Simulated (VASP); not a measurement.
# ZnCu: pressure against volume scale, fitted and tested on a withheld row

System: ZnCu, 1 Zn and 1 Cu in the cell, space group Pm-3m. From the study “ZnCu with r2SCAN: from relaxation to properties”.

Method: r2SCAN; plane waves and PAW (Zn, Cu) (VASP 6.6.1). Settings shared by all rows: PAW datasets (Zn, Cu), PAW release PBE 64, 8×8×8 k-mesh, ENCUT 400 eV, ISMEAR 1, SIGMA 0.2 eV. The k-sampling is coarse for a metal, so the Fermi level, pressures and the shape of the cell carry errors. With an odd electron count and no spin the cell is a metal by construction. No search among competing phases was made, and a listed structure need not be the one stable at ambient conditions. All values are for a static lattice at zero temperature.

Results; the value marked ? is withheld:

```csv
volume scale,pressure (GPa)
0.94,9.81
0.96,?
0.98,3.01
1,0.08
1.02,-2.55
1.04,-4.89
1.06,-6.99
```

**Question.** What pressure should the row at volume scale = 0.96 hold? Fit a suitable law to the other rows.

**Law.** The bulk modulus is B = −dP/d ln V, and it changes with volume, so the pressure is fitted as a parabola in u = ln(V/1). In symbols, P = c0 + c1 u + c2 u², with pressure in GPa.

**Fit.** Least squares on 6 rows gives c0 = 0.083413, c1 = -138.725 and c2 = 298.523.

```csv
volume scale,u,computed,fit,computed − fit
0.94,-0.061875,9.81,9.810,0.000
0.98,-0.020203,3.01,3.008,0.002
1,0,0.08,0.083,-0.003
1.02,0.019803,-2.55,-2.547,-0.003
1.04,0.039221,-4.89,-4.898,0.008
1.06,0.058269,-6.99,-6.986,-0.004
```

At V = 1, where u = 0, the slope gives B = −dP/d ln V = 139 GPa. The fit crosses zero pressure at u = 6.0e-4, V = 1.001.

**Prediction.** At volume scale = 0.96, u = -0.040822, so the law predicts 6.244 GPa. The computed value is 6.24 GPa, within one unit of its last digit of the prediction. The row lies between fitted rows, so this is an interpolation. The miss is of the size of the rounding of the printed values.

Measured cost of this study's runs, whether or not they are used above (VASP, SCF, r2SCAN, ZnCu, 2 atoms, k-mesh 8×8×8, cutoff 400 eV): 7 runs, 12 to 16 s each, on 2 MPI ranks of Intel Xeon 6975P-C (Granite Rapids), shared host.

[Lines on the potential files, build, host, timing and source positions are cut from VASP's logs without a mark.]

[Logs are printed without paths, hosts, clocks, repeated set-up lines and the standing remarks that a program may print on its own settings, such as how far it seeks lower states.]

[Hosts, paths, dates, database ids (printed as entryN), source tags and the programs' standing remarks are cut or masked in the printed files.]

[A measured line is paired with the nearest computed mode of its activity, which favours agreement.]

[In band tables of VASP the shares of atoms and orbitals are scaled to a sum of 1 inside the atoms' spheres.]
